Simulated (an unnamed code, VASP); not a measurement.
# Al2PH3O7 in two plane-wave programs, part 3 of 3

Wanted: the spread between two codes on one cell, functional and k mesh. Of the first pair: The structure shown is the start of the unnamed-code relaxation below; VASP solves that cell, so the two are compared at the walk's first step.

VASP 6.6.1 and the unnamed code.

So far. Step 3 (VASP: single point, PBE with D3(BJ), start cell, pair 1): The run ends at a pressure of -2.19 GPa, with forces up to 0.26 eV/Å.

## 6. VASP: single point, PBE with D3(BJ), relaxed cell, pair 2

Level of this step: PBE with D3(BJ); plane waves and PAW (P, Al, O, H) (VASP).

The same cell, functional, mesh and smearing now go to VASP, with its own data sets.

INCAR

```
SYSTEM = Al2PH3O7
PREC = Accurate
ENCUT = 600
EDIFF = 1E-06
NELM = 120
ISMEAR = -1
SIGMA = 0.05
LREAL = .FALSE.
ALGO = Normal
GGA = PE
IVDW = 12
NBANDS = 76
LORBIT = 11
LWAVE = .FALSE.
LCHARG = .FALSE.
ISIF = 2
LASPH = .TRUE.
GGA_COMPAT = .FALSE.
EFERMI = MIDGAP
KPAR = 4
```

POSCAR

```
Al2PH3O7
1.0
    6.6046063719     -4.0254453679      0.0129493775
    6.6046063719      4.0254453679      0.0129493775
   -1.9363143580      0.0000000000      4.6878982821
P Al O H
2 4 14 6
Direct
    0.3502447681      0.3502447681      0.6162746432
    0.6497552319      0.6497552319      0.3837253568
    0.1858763596      0.1858763596      0.9683518635
    0.8141236404      0.8141236404      0.0316481365
    0.8010034589      0.1989965411      0.0000000000
    0.1989965411      0.8010034589      0.0000000000
    0.2871727024      0.9221989792      0.8340892892
    0.9221989792      0.2871727024      0.8340892892
    0.7128272976      0.0778010208      0.1659107108
    0.0778010208      0.7128272976      0.1659107108
    0.0870281082      0.0870281082      0.1943078625
    0.9129718918      0.9129718918      0.8056921375
    0.5777760716      0.2609539671      0.7103003516
    0.2609539671      0.5777760716      0.7103003516
    0.4222239284      0.7390460329      0.2896996484
    0.7390460329      0.4222239284      0.2896996484
    0.3042594330      0.3042594330      0.2860380573
    0.6957405670      0.6957405670      0.7139619427
    0.2522269099      0.2522269099      0.7127452882
    0.7477730901      0.7477730901      0.2872547118
    0.3519879683      0.8527555847      0.6716153680
    0.8527555847      0.3519879683      0.6716153680
    0.6480120317      0.1472444153      0.3283846320
    0.1472444153      0.6480120317      0.3283846320
    0.1341436241      0.1341436241      0.3984326621
    0.8658563759      0.8658563759      0.6015673379
```

KPOINTS

```
Automatic mesh
0
Gamma
2 2 3
0 0 0
```

The projector-augmented-wave data sets are P, Al, O and H (PBE family, release 64).

Command:

```console
$ mpirun -np 4 vasp_std
```

What it wrote:

```text
[banner, memory and clock lines left out]
running    4 mpi-ranks, on    1 nodes
[...]
[... a notice as in an earlier step ...]

 LDA part: xc-table for (Slater+PW92), standard interpolation
 POSCAR, INCAR and KPOINTS ok, starting setup
[...]
entering main loop
       N       E                     dE             d eps       ncg     rms          rms(c)
DAV:   1     0.710172649608E+03    0.71017E+03   -0.64045E+04   912   0.154E+03
DAV:   2    -0.139251163043E+03   -0.84942E+03   -0.82306E+03  1116   0.332E+02
DAV:   3    -0.191924011260E+03   -0.52673E+02   -0.52390E+02  1104   0.867E+01
DAV:   4    -0.192618885844E+03   -0.69487E+00   -0.69276E+00  1112   0.107E+01
[...]
DAV:  13    -0.172076252362E+03   -0.30907E-04   -0.52512E-05  1112   0.454E-02    0.182E-02
DAV:  14    -0.172076255405E+03   -0.30436E-05   -0.32409E-05  1088   0.246E-02    0.990E-03
DAV:  15    -0.172076256238E+03   -0.83255E-06   -0.80934E-06  1048   0.173E-02
   1 F= -.17533644E+03 E0= -.17533644E+03  d E =0.000000E+00
```

OUTCAR, selected parts (step 6):

```text
 Edisp (eV)   -3.26018

  Total      -1.26079    -1.07884    -0.89348     0.00000     0.00000    -0.00866
  in kB      -8.09717    -6.92863    -5.73817     0.00000     0.00000    -0.05563
  external pressure =       -6.92 kB  Pullay stress =        0.00 kB

 POSITION                                       TOTAL-FORCE (eV/Angst)
 -----------------------------------------------------------------------------------
      3.43316      0.00000      2.89810         0.021691      0.000000     -0.029602
      7.83974      0.00000      1.81569        -0.021691      0.000000      0.029602
      0.58025      0.00000      4.54435        -0.017619      0.000000     -0.003213
     10.69265      0.00000      0.16945         0.017619      0.000000      0.003213
      6.60461     -2.42335      0.01295         0.000000     -0.033952     -0.000000
      6.60461      2.42335      0.01295         0.000000      0.033952     -0.000000
      6.37236      2.55626      3.92579        -0.018956      0.041047      0.050490
      6.37236     -2.55626      3.92579        -0.018956     -0.041047      0.050490
      4.90053     -2.55626      0.78801         0.018956     -0.041047     -0.050490
      4.90053      2.55626      0.78801         0.018956      0.041047     -0.050490
      0.77333      0.00000      0.91315        -0.005680      0.000000     -0.066106
     10.49957      0.00000      3.80065         0.005680      0.000000      0.066106
      4.16412     -1.27535      3.34068        -0.048023      0.078100     -0.008285
      4.16412      1.27535      3.34068        -0.048023     -0.078100     -0.008285
[...]
-----------------------------------------------------------------------------------
    total drift:                               -0.000000      0.000000      0.000000

  FREE ENERGIE OF THE ION-ELECTRON SYSTEM (eV)
  ---------------------------------------------------
  free  energy   TOTEN  =      -175.3364375637 eV

  energy  without entropy=     -175.3364375637  energy(sigma->0) =     -175.33643756

[... 1 part as in an earlier step ...]

[... 2 further parts left out ...]
[key lines of the parts left out:]
E-fermi :   4.3853
```

The run ends at a pressure of -0.69 GPa, with forces up to 0.098 eV/Å.

## 7. Side by side

What differs besides the data sets and the points named for the pairs above, as far as they apply: the cutoff is 420 eV in the unnamed code and 600 eV in VASP; the unnamed code's pressure holds a Pulay correction, VASP's none. Total energies have different zeros and are not compared.

Compared:

| quantity | unnamed code | VASP | difference |
| --- | --- | --- | --- |
| pressure (GPa) | -0.02 | -0.69 | +0.67 |
| gap on the k mesh (eV) | 5.495 | 5.488 | +0.007 |

Forces on 7 of the 26 atoms, those with the largest forces and the largest differences (eV/Å; atoms numbered as in POSCAR):

```csv
atom,"unnamed code x, y, z","VASP x, y, z"
O13,"-0.001, 0.001, -0.001","-0.048, 0.078, -0.008"
O14,"-0.001, -0.001, -0.001","-0.048, -0.078, -0.008"
O15,"0.001, -0.001, 0.001","0.048, -0.078, 0.008"
O17,"-0.004, 0.000, 0.002","-0.034, 0.000, 0.092"
O18,"0.004, 0.000, -0.002","0.034, 0.000, -0.092"
O19,"0.004, 0.000, 0.000","0.093, 0.000, -0.020"
O20,"-0.004, 0.000, 0.000","-0.093, 0.000, 0.020"
```

The forces differ by 42 meV/Å r.m.s., where the r.m.s. force is 0.004 eV/Å in the unnamed code and 0.042 eV/Å in VASP: the atoms lie near their places of rest in the unnamed code, so a percentage would say little (all taken over all components). A gap on the mesh is an upper bound, since the band edges may lie between its points.

## 8. Outcome

| Item | Value |
| --- | --- |
| r.m.s. force difference (single point, PBE with D3(BJ), start cell, pair 1) | 41 meV/Å |
| r.m.s. force difference (single point, PBE with D3(BJ), relaxed cell, pair 2) | 42 meV/Å |
| difference in pressure (single point, PBE with D3(BJ), relaxed cell, pair 2) | 0.67 GPa |

**Reading.** The r.m.s. force difference is 42 meV/Å (single point, PBE with D3(BJ), relaxed cell, pair 2), beyond the 12 meV/Å picked in this series as the mark of a large difference. What causes the difference of the single point, PBE with D3(BJ), start cell, pair 1 pair stays open here. What causes the difference of the single point, PBE with D3(BJ), relaxed cell, pair 2 pair stays open here. Such differences can come from data sets, numerical settings and the points named under the comparisons, not from the functional's error against experiment.

[Lines on the potential files, build, host, timing and source positions are cut from VASP's logs without a mark.]

[Logs are printed without paths, hosts, clocks, repeated set-up lines and the standing remarks that a program may print on its own settings, such as how far it seeks lower states.]

[Hosts, paths, dates, database ids (printed as entryN), source tags and the programs' standing remarks are cut or masked in the printed files.]

[VASP runs that did not converge can be left out without a line of their own.]
